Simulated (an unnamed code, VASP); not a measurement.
# NdSbTe: VASP beside the unnamed code, part 2 of 3

Aim: how closely do two programs agree when they are given the same cell, functional and k mesh?

VASP 6.6.1 and the unnamed code.

So far. Step 2 (unnamed code: single point, PBEsol): The run ends at a pressure of -3.02 GPa, with forces up to 0.22 eV/Å.

In doubt: a part-filled 4f shell, where there is one, can sit in one of many states, so energies may not be the lowest and differences between runs may mislead; derivatives with an open 4f shell can jump between states, which bears on forces and vibrations.

## Step 3: VASP: single point, PBEsol

Level of this step: PBEsol, spin-polarised from an antiferromagnetic start; plane waves and PAW (Nd, Te, Sb) (VASP).

The same cell, functional, mesh and smearing now go to VASP, with its own data sets and cutoff.

Lines of VASP's logs that name or quote its potential files are left out.

Input file INCAR:

```
SYSTEM = NdSbTe
PREC = Accurate
ENCUT = 440
EDIFF = 1E-05
NELM = 150
ISMEAR = 0
SIGMA = 0.05
LREAL = .FALSE.
ALGO = Normal
GGA = PS
NBANDS = 34
ISPIN = 2
MAGMOM = 3 -3 0 0 0 0
LMAXMIX = 6
AMIX = 0.2
BMIX = 1E-04
AMIX_MAG = 0.8
BMIX_MAG = 1E-04
LORBIT = 11
LWAVE = .FALSE.
LCHARG = .FALSE.
KPAR = 4
```

Input file POSCAR:

```
NdSbTe
1.0
    4.3425607900      0.0000000000      0.0000000000
    0.0000000000      4.3425607900      0.0000000000
    0.0000000000      0.0000000000      9.5987662200
Nd Te Sb
2 2 2
Direct
    0.5000000000      0.0000000000      0.2747212500
    0.0000000000      0.5000000000      0.7252787500
    0.5000000000      0.0000000000      0.6246897300
    0.0000000000      0.5000000000      0.3753102700
    0.5000000000      0.5000000000      0.0000000000
    0.0000000000      0.0000000000      0.0000000000
```

Input file KPOINTS:

```
Automatic mesh
0
Gamma
6 6 2
0 0 0
```

Potentials, in the order of the species: Nd, Te and Sb (PBE family, release 64).

Run with:

```
$ mpirun -np 4 vasp_std
```

Numbers of over 12 decimals in the logs are rounded to 6 here.

The program printed:

```text
[banner, memory and clock lines left out]
running    4 mpi-ranks, on    1 nodes
 distrk:  each k-point on    1 cores,    4 groups
 distr:  one band on    1 cores,    1 groups

 POSCAR found type information on POSCAR NdTeSb
 POSCAR found :  3 types and       6 ions
|                                                                             |
|               ----> ADVICE to this user running VASP <----                  |
|                                                                             |
|     You enforced a specific xc type in the INCAR file but a different       |
|     [... a line on the potential file left out ...]
|     I HOPE YOU KNOW WHAT YOU ARE DOING!                                     |
|                                                                             |

 LDA part: xc-table for (Slater+PW92), standard interpolation
 POSCAR, INCAR and KPOINTS ok, starting setup
 FFT: planning ... GRIDC
 FFT: planning ... GRID_SOFT
 FFT: planning ... GRID
 WAVECAR not read
 entering main loop
       N       E                     dE             d eps       ncg     rms          rms(c)
DAV:   1     0.534231929579E+03    0.53423E+03   -0.15343E+04  2832   0.239E+03
DAV:   2     0.845054612747E+02   -0.44973E+03   -0.43432E+03  3608   0.409E+02
DAV:   3    -0.213429291056E+02   -0.10585E+03   -0.99737E+02  4832   0.251E+02
DAV:   4    -0.343277098597E+02   -0.12985E+02   -0.12216E+02  5270   0.982E+01
DAV:   5    -0.358185908148E+02   -0.14909E+01   -0.14236E+01  5106   0.255E+01    0.411E+01
DAV:   6    -0.443514716326E+02   -0.85329E+01   -0.40720E+01  5264   0.778E+01    0.704E+01
DAV:   7    -0.359545286363E+02    0.83969E+01   -0.13007E+01  5200   0.799E+01    0.376E+01
DAV:   8    -0.363463442922E+02   -0.39182E+00   -0.39089E+00  5388   0.146E+01    0.274E+01
DAV:   9    -0.364789919622E+02   -0.13265E+00   -0.12885E+00  5192   0.118E+01    0.151E+01
DAV:  10    -0.366938642739E+02   -0.21487E+00   -0.22445E-01  5264   0.563E+00    0.979E+00
DAV:  11    -0.366188545094E+02    0.75010E-01   -0.15638E-01  5344   0.528E+00    0.543E+00
DAV:  12    -0.365539883706E+02    0.64866E-01   -0.68698E-02  5422   0.380E+00    0.443E+00
DAV:  13    -0.365418165345E+02    0.12172E-01   -0.97623E-03  5264   0.106E+00    0.385E+00
DAV:  14    -0.365163407756E+02    0.25476E-01   -0.20645E-02  5312   0.227E+00    0.242E+00
DAV:  15    -0.365049653898E+02    0.11375E-01   -0.14788E-02  5390   0.189E+00    0.149E+00
DAV:  16    -0.365025125104E+02    0.24529E-02   -0.40847E-03  5406   0.873E-01    0.108E+00
DAV:  17    -0.365008807198E+02    0.16318E-02   -0.42708E-03  5136   0.894E-01    0.611E-01
DAV:  18    -0.365007886071E+02    0.92113E-04   -0.20425E-03  5038   0.360E-01    0.249E-01
DAV:  19    -0.365008348691E+02   -0.46262E-04   -0.34633E-04  5144   0.247E-01    0.915E-02
DAV:  20    -0.365008618262E+02   -0.26957E-04   -0.34853E-04  5280   0.272E-01    0.776E-02
DAV:  21    -0.365008491958E+02    0.12630E-04   -0.45739E-05  3392   0.732E-02    0.609E-02
DAV:  22    -0.365008329483E+02    0.16248E-04   -0.29417E-05  3124   0.962E-02    0.270E-02
DAV:  23    -0.365008298550E+02    0.30933E-05   -0.58243E-06  2400   0.648E-02
   1 F= -.36500830E+02 E0= -.36499055E+02  d E =-.354908E-02  mag=    -0.0000
```

From OUTCAR (step 3):

```text
ion  position               nearest neighbor table
   1  0.500  0.000  0.275-   4 3.22   4 3.22   4 3.22   4 3.22   3 3.36   5 3.42   6 3.42   6 3.42
                             5 3.42
   2  0.000  0.500  0.725-   3 3.22   3 3.22   3 3.22   3 3.22   4 3.36   6 3.42   6 3.42   5 3.42
                             5 3.42
   3  0.500  0.000  0.625-   2 3.22   2 3.22   2 3.22   2 3.22   1 3.36
   4  0.000  0.500  0.375-   1 3.22   1 3.22   1 3.22   1 3.22   2 3.36
   5  0.500  0.500  0.000-   6 3.07   6 3.07   6 3.07   6 3.07   2 3.42   2 3.42   1 3.42   1 3.42

  LATTYP: Found a simple tetragonal cell.
 ALAT       =     4.3425607900
 C/A-ratio  =     2.2103930570

 Subroutine GETGRP returns: Found 16 space group operations
 (whereof  8 operations were pure point group operations)

The static configuration has the point symmetry D_2d.
 The point group associated with its full space group is D_4h.

 Found     20 irreducible k-points:

   k-points           NKPTS =     20   k-points in BZ     NKDIM =     20   number of bands    NBANDS=     34

   dimension x,y,z NGX =    30 NGY =   30 NGZ =   70
   dimension x,y,z NGXF=    60 NGYF=   60 NGZF=  140

   ENCUT  =  440.0 eV  32.34 Ry    5.69 a.u.   7.43  7.43 16.42*2*pi/ulx,y,z

   NELECT =      50.0000    total number of electrons

 k-points in reciprocal lattice and weights: Automatic mesh
   0.00000000  0.00000000  0.00000000       0.014
   0.16666667  0.00000000  0.00000000       0.056
   0.33333333  0.00000000  0.00000000       0.056
   0.50000000  0.00000000  0.00000000       0.028
   0.16666667  0.16666667  0.00000000       0.056
   0.33333333  0.16666667  0.00000000       0.111
   0.50000000  0.16666667  0.00000000       0.056
   0.33333333  0.33333333  0.00000000       0.056
   0.50000000  0.33333333  0.00000000       0.056
[...]
0.50000000  0.33333333  0.50000000       0.056
   0.50000000  0.50000000  0.50000000       0.014

 average (electrostatic) potential at core
       1 -55.0224       2 -55.0224       3 -87.3881       4 -87.3881       5 -86.0787
       6 -86.0787

 E-fermi :   5.9581

 spin component 1
 k-point     1 :       0.0000    0.0000    0.0000
  band No.  band energies     occupation
    ...
     21       5.5052      1.00000
     22       5.7486      1.00000
     23       5.8496      0.99893
     24       5.8496      0.99893
     25       5.8929      0.96731
     26       6.2076      0.00000
     27       6.2381      0.00000
     28       6.4391      0.00000
     29       6.4391      0.00000
     30       6.7889      0.00000
    ...

 k-point     2 :       0.1667    0.0000    0.0000
  band No.  band energies     occupation
    ...
     21       5.6205      1.00000
     22       5.7533      1.00000
     23       5.7659      1.00000
     24       5.8375      0.99968
     25       5.9397      0.69854
     26       6.1138      0.00001
     27       6.2835      0.00000
     28       6.2874      0.00000
     29       6.5514      0.00000
     30       7.3741      0.00000
    ...

 k-point     3 :       0.3333    0.0000    0.0000
  band No.  band energies     occupation
    ...
     21       5.3423      1.00000
     22       5.5520      1.00000
     23       5.7732      1.00000
     24       5.7763      1.00000
     25       5.8023      0.99999
     26       6.0923      0.00007
     27       6.1628      0.00000
     28       6.3110      0.00000
     29       6.4753      0.00000
     30       6.9779      0.00000
    ...

 k-point     4 :       0.5000    0.0000    0.0000
  band No.  band energies     occupation
    ...
     22       5.3132      1.00000
     23       5.7177      1.00000
     24       5.7904      1.00000
     25       5.8597      0.99730
     26       5.9509      0.58110
     27       6.0261      0.02729
     28       6.1586      0.00000
     29       6.2359      0.00000
     30       6.3956      0.00000
     31       6.5679      0.00000
    ...

 k-point     5 :       0.1667    0.1667    0.0000
  band No.  band energies     occupation
    ...
     21       5.6378      1.00000
     22       5.7145      1.00000
     23       5.7471      1.00000
     24       5.8522      0.99863
     25       5.8826      0.98363
     26       6.0696      0.00081
     27       6.1709      0.00000
     28       6.3908      0.00000
     29       6.5207      0.00000
     30       6.8765      0.00000
    ...

 k-point     6 :       0.3333    0.1667    0.0000
  band No.  band energies     occupation
    ...
     21       5.2873      1.00000
     22       5.4360      1.00000
     23       5.7162      1.00000
     24       5.7598      1.00000
     25       5.8719      0.99263
     26       6.1272      0.00000
     27       6.1464      0.00000
     28       6.2732      0.00000
     29       6.3496      0.00000
     30       6.9701      0.00000
    ...

  Total       -3.1164111     -3.1164111     -4.0736826      0.0000000      0.0000000     -0.0000000
  in kB      -27.5840545    -27.5840545    -36.0570789      0.0000000      0.0000000     -0.0000000
  external PRESSURE =     -30.4083960 kB  Pullay stress =       0.0000000 kB

  energy-cutoff  :      440.00
  volume of cell :      181.01
      direct lattice vectors                 reciprocal lattice vectors
     4.342560790  0.000000000  0.000000000     0.230278872  0.000000000  0.000000000
     0.000000000  4.342560790  0.000000000     0.000000000  0.230278872  0.000000000
     0.000000000  0.000000000  9.598766220     0.000000000  0.000000000  0.104180056

 POSITION                                       TOTAL-FORCE (eV/Angst)
 -----------------------------------------------------------------------------------
      2.17128      0.00000      2.63699         0.000000     -0.000000      0.185662
      0.00000      2.17128      6.96178         0.000000      0.000000     -0.185662
      2.17128      0.00000      5.99625         0.000000     -0.000000      0.217969
      0.00000      2.17128      3.60252         0.000000      0.000000     -0.217969
      2.17128      2.17128      0.00000         0.000000     -0.000000      0.000000
      0.00000      0.00000      0.00000        -0.000000      0.000000      0.000000
 -----------------------------------------------------------------------------------
    total drift:                                0.000000      0.000000      0.000000

  FREE ENERGIE OF THE ION-ELECTRON SYSTEM (eV)
  ---------------------------------------------------
  free  energy   TOTEN  =       -36.5008298550 eV

  energy  without entropy=      -36.4972807778  energy(sigma->0) =      -36.49905532

 total charge
# of ion       s       p       d       f       tot
--------------------------------------------------
    1        1.967   5.399   0.457   3.235  11.058
    2        1.967   5.399   0.457   3.235  11.058
    3        1.355   2.061   0.018   0.000   3.434
    4        1.355   2.061   0.018   0.000   3.434
    5        1.178   1.209   0.031   0.000   2.418
    6        1.178   1.209   0.031   0.000   2.418
--------------------------------------------------
tot          9.000  17.338   1.012   6.471  33.821

 magnetization (x)
# of ion       s       p       d       f       tot
--------------------------------------------------
    1       -0.011  -0.118   0.046   3.125   3.041
    2        0.011   0.118  -0.046  -3.125  -3.041
    3        0.002   0.046  -0.002   0.000   0.046
    4       -0.002  -0.046   0.002   0.000  -0.046
    5        0.000   0.000   0.000   0.000   0.000
    6        0.000   0.000   0.000   0.000   0.000
--------------------------------------------------
tot          0.000   0.000   0.000   0.000   0.000

[... 1 further part left out ...]
```

Without U or exact exchange the f electrons of Nd come out too delocalised, which can shrink the cell and pin f bands at the Fermi level. LASPH is off, so gradient terms of the non-spherical density inside the spheres are left out; for open d or f shells this can shift gaps and moments.

## Step 4: Comparison

Known differences besides the PAW data sets themselves: the data sets hold 90 valence electrons in the unnamed code (default PAW (the set named soft_2) files) and 50 in VASP; the cutoff is 420 eV in the unnamed code and 440 eV in VASP; the unnamed code makes its cores anew for this functional, VASP keeps those of its PBE data sets; VASP leaves aspherical gradient terms in its spheres out (LASPH is not set), the unnamed code keeps them; site moments are counted in spheres of each program's own size. Total energies have different zeros and are not compared.

Both answers:

```
          quantity  unnamed  VASP  difference
    pressure (GPa)   -3.02  -3.04       +0.02
moment on Nd1 (μB)    3.23   3.04       +0.19
moment on Nd2 (μB)   -3.23  -3.04       -0.19
```

Forces (eV/Å; atoms numbered as in POSCAR):

```
atom       unnamed x, y, z          VASP x, y, z
 Nd1   0.000, 0.000, 0.176   0.000, 0.000, 0.186
 Nd2  0.000, 0.000, -0.176  0.000, 0.000, -0.186
 Te3   0.000, 0.000, 0.219   0.000, 0.000, 0.218
 Te4  0.000, 0.000, -0.219  0.000, 0.000, -0.218
 Sb5   0.000, 0.000, 0.000   0.000, 0.000, 0.000
 Sb6   0.000, 0.000, 0.000   0.000, 0.000, 0.000
```

The forces differ by 3.4 meV/Å r.m.s., which is 3.5 % of the r.m.s. force of 0.10 eV/Å (both taken over all components). The unnamed code's pressure holds a Pulay correction of 0.04 GPa; VASP's holds none.

## Step 5: unnamed code: single point, LDA

A single point gives forces, pressure and levels at one fixed geometry, so differences don't come from the geometry; what else differs is listed under the comparison.

Input file input.yaml:

```yaml
crystal:
  lattice:
    - [4.34256079, 0.0, 0.0]
    - [0.0, 4.34256079, 0.0]
    - [0.0, 0.0, 9.59876622]
  atoms:
    - { symbol: Nd, position: [0.5, 0.0, 0.27472125], spin: 3.0 }
    - { symbol: Nd, position: [0.0, 0.5, 0.72527875], spin: -3.0 }
    - { symbol: Te, position: [0.5, 0.0, 0.62468973] }
    - { symbol: Te, position: [0.0, 0.5, 0.37531027] }
    - { symbol: Sb, position: [0.5, 0.5, 0.0] }
    - { symbol: Sb, position: [0.0, 0.0, 0.0] }
hamiltonian:
  xc: lda
  pseudopotentials: { kind: paw }
magnetization:
  spin_polarized: true
kpoints:
  mp_grid: { grid: [8, 8, 4] }
scf:
  occupations: { method: methfessel_paxton, width: 0.15 }
  n_extra_bands: 10
output:
  forces: true
  stress: true
  eigenvalues: true
```

Run with:

```
$ dft run input.yaml --threads 4 --pin off --max-ram 9216MiB --backend cpu --events-out ev --progress --plain --runs-dir out
```

The program printed:

```text
[...]
Crystal: 6 atoms, lattice volume = 181.012 Å³
Basis set: ecut = 420 eV, 3529 PW (Γ)
Bands: 55, of which v1, the nominal top of the filled ones, is band 45 counted from 1 (44 counted from 0)
Symmetry: 8 space group operations
[...]
k-points: 45 of 256 (time reversal used)
[...]
k-point 1 ↑: bands = [... 41 lower, 10.0566, 10.3811, 10.4780, 10.4780, 10.7008, 10.7618, 11.0050, 11.0050, ... 6 higher]
  k-point 2 ↑: bands = [... 41 lower, 10.0633, 10.3811, 10.4753, 10.4753, 10.6811, 10.7644, 11.0043, 11.0043, ... 6 higher]
  k-point 44 ↓: bands = [... 41 lower, 9.2391, 10.3755, 10.3755, 10.3879, 10.6901, 10.6901, 10.6976, 10.8739, ... 6 higher]
[key lines of the parts left out:]
SCF converged after 32 iterations
Magnetization: -0.0000 μB (45.0000 up, 45.0000 down)
Free energy (F): -40620.174797 eV
Fermi energy:    10.566150 eV
P = ⅓ Tr σ = -4.6068 GPa (-46.068 kbar)
```

Run time: 64 s. Hardware: 4 threads of Arm Neoverse V2, shared host; peak memory 0.94 GiB.

The run ends at a pressure of -4.61 GPa, with forces up to 0.23 eV/Å.

## Step 6: VASP: single point, LDA

The same cell, functional (in two slightly different forms), mesh and smearing now go to VASP, with its own data sets and cutoff.

INCAR, as its differences from that of step 3:

```diff
@@ -2,10 +2,10 @@
 PREC = Accurate
-ENCUT = 440
-EDIFF = 1E-05
+ENCUT = 410
+EDIFF = 1E-06
 NELM = 150
-ISMEAR = 0
-SIGMA = 0.05
+ISMEAR = 1
+SIGMA = 0.15
 LREAL = .FALSE.
 ALGO = Normal
-GGA = PS
+GGA = CA
 NBANDS = 34
```

POSCAR is that of step 3.

Input file KPOINTS:

```
Automatic mesh
0
Gamma
8 8 4
0 0 0
```

Run with:

```
$ mpirun -np 4 vasp_std
```

The program printed:

```text
[banner, memory and clock lines left out]
running    4 mpi-ranks, on    1 nodes
[...]
[... a notice as in an earlier step ...]

 LDA part: xc-table for (Slater(with rela. corr.)+CA(PZ))
 , standard interpolation
 POSCAR, INCAR and KPOINTS ok, starting setup
[...]
entering main loop
       N       E                     dE             d eps       ncg     rms          rms(c)
DAV:   1     0.522427764250E+03    0.52243E+03   -0.14631E+04  6344   0.218E+03
DAV:   2     0.782279237587E+02   -0.44420E+03   -0.42980E+03  7948   0.401E+02
DAV:   3    -0.225642943273E+02   -0.10079E+03   -0.94948E+02 10586   0.237E+02
DAV:   4    -0.359752461832E+02   -0.13411E+02   -0.12696E+02 11876   0.989E+01
[...]
DAV:  23    -0.376468882282E+02    0.34281E-05   -0.61040E-06  8398   0.229E-02    0.510E-02
DAV:  24    -0.376468802990E+02    0.79292E-05   -0.86676E-06  8078   0.630E-02    0.138E-02
DAV:  25    -0.376468797233E+02    0.57570E-06   -0.12568E-06  5430   0.238E-02
   1 F= -.37646880E+02 E0= -.37663388E+02  d E =0.495244E-01  mag=     0.0000
```

Parts of OUTCAR (step 6):

```text
  Total       -4.6876695     -4.6876695     -5.6855513      0.0000000      0.0000000     -0.0000000
  in kB      -41.4916153    -41.4916153    -50.3240909      0.0000000      0.0000000     -0.0000000
  external PRESSURE =     -44.4357739 kB  Pullay stress =       0.0000000 kB

 POSITION                                       TOTAL-FORCE (eV/Angst)
 -----------------------------------------------------------------------------------
      2.17128      0.00000      2.63699         0.000000      0.000000      0.177585
      0.00000      2.17128      6.96178        -0.000000      0.000000     -0.177585
      2.17128      0.00000      5.99625         0.000000     -0.000000      0.234514
      0.00000      2.17128      3.60252         0.000000      0.000000     -0.234514
      2.17128      2.17128      0.00000         0.000000     -0.000000      0.000000
      0.00000      0.00000      0.00000         0.000000      0.000000      0.000000
 -----------------------------------------------------------------------------------
    total drift:                                0.000000      0.000000      0.000000

  FREE ENERGIE OF THE ION-ELECTRON SYSTEM (eV)
  ---------------------------------------------------
  free  energy   TOTEN  =       -37.6468797233 eV

  energy  without entropy=      -37.6964040997  energy(sigma->0) =      -37.66338785

 magnetization (x)
# of ion       s       p       d       f       tot
--------------------------------------------------
    1       -0.006  -0.110   0.040   3.124   3.048
    2        0.006   0.110  -0.040  -3.124  -3.048
    3        0.001   0.043  -0.002   0.000   0.043
    4       -0.001  -0.043   0.002   0.000  -0.043
    5        0.000   0.000   0.000   0.000   0.000
    6        0.000   0.000   0.000   0.000   0.000
--------------------------------------------------
tot          0.000   0.000   0.000   0.000   0.000

[... 3 further parts left out ...]
[key lines of the parts left out:]
E-fermi :   5.8435
```

The gap is under twice the smearing width, so the edge states are partly filled and the run can't tell a small gap from a semimetal. The PAW data sets were made with PBE, a small mismatch for LDA.

## Step 7: Differences

What differs besides the data sets and the points named for the pairs above, as far as they apply: the two LDA forms differ slightly; the cutoff is 420 eV in the unnamed code and 410 eV in VASP. Total energies have different zeros and are not compared.

Both answers:

```
          quantity  unnamed  VASP  difference
    pressure (GPa)   -4.61  -4.44       -0.16
moment on Nd1 (μB)    3.25   3.05       +0.20
moment on Nd2 (μB)   -3.25  -3.05       -0.20
moment on Te3 (μB)    0.05   0.04       +0.01
moment on Te4 (μB)   -0.05  -0.04       -0.01
```

Forces (eV/Å; atoms numbered as in POSCAR):

```csv
atom,"unnamed code x, y, z","VASP x, y, z"
Nd1,"0.000, 0.000, 0.180","0.000, 0.000, 0.178"
Nd2,"0.000, 0.000, -0.180","0.000, 0.000, -0.178"
Te3,"0.000, 0.000, 0.234","0.000, 0.000, 0.235"
Te4,"0.000, 0.000, -0.234","0.000, 0.000, -0.235"
Sb5,"0.000, 0.000, 0.000","0.000, 0.000, 0.000"
Sb6,"0.000, 0.000, 0.000","0.000, 0.000, 0.000"
```

The forces differ by 0.7 meV/Å r.m.s., which is 0.7 % of the r.m.s. force of 0.10 eV/Å (both taken over all components). The unnamed code's pressure holds a Pulay correction of 0.05 GPa; VASP's holds none.

(Continued in part 3 of 3.)

[Lines on the potential files, build, host, timing and source positions are cut from VASP's logs without a mark.]

[Logs are printed without paths, hosts, clocks, repeated set-up lines and the standing remarks that a program may print on its own settings, such as how far it seeks lower states.]

[Hosts, paths, dates, database ids (printed as entryN), source tags and the programs' standing remarks are cut or masked in the printed files.]
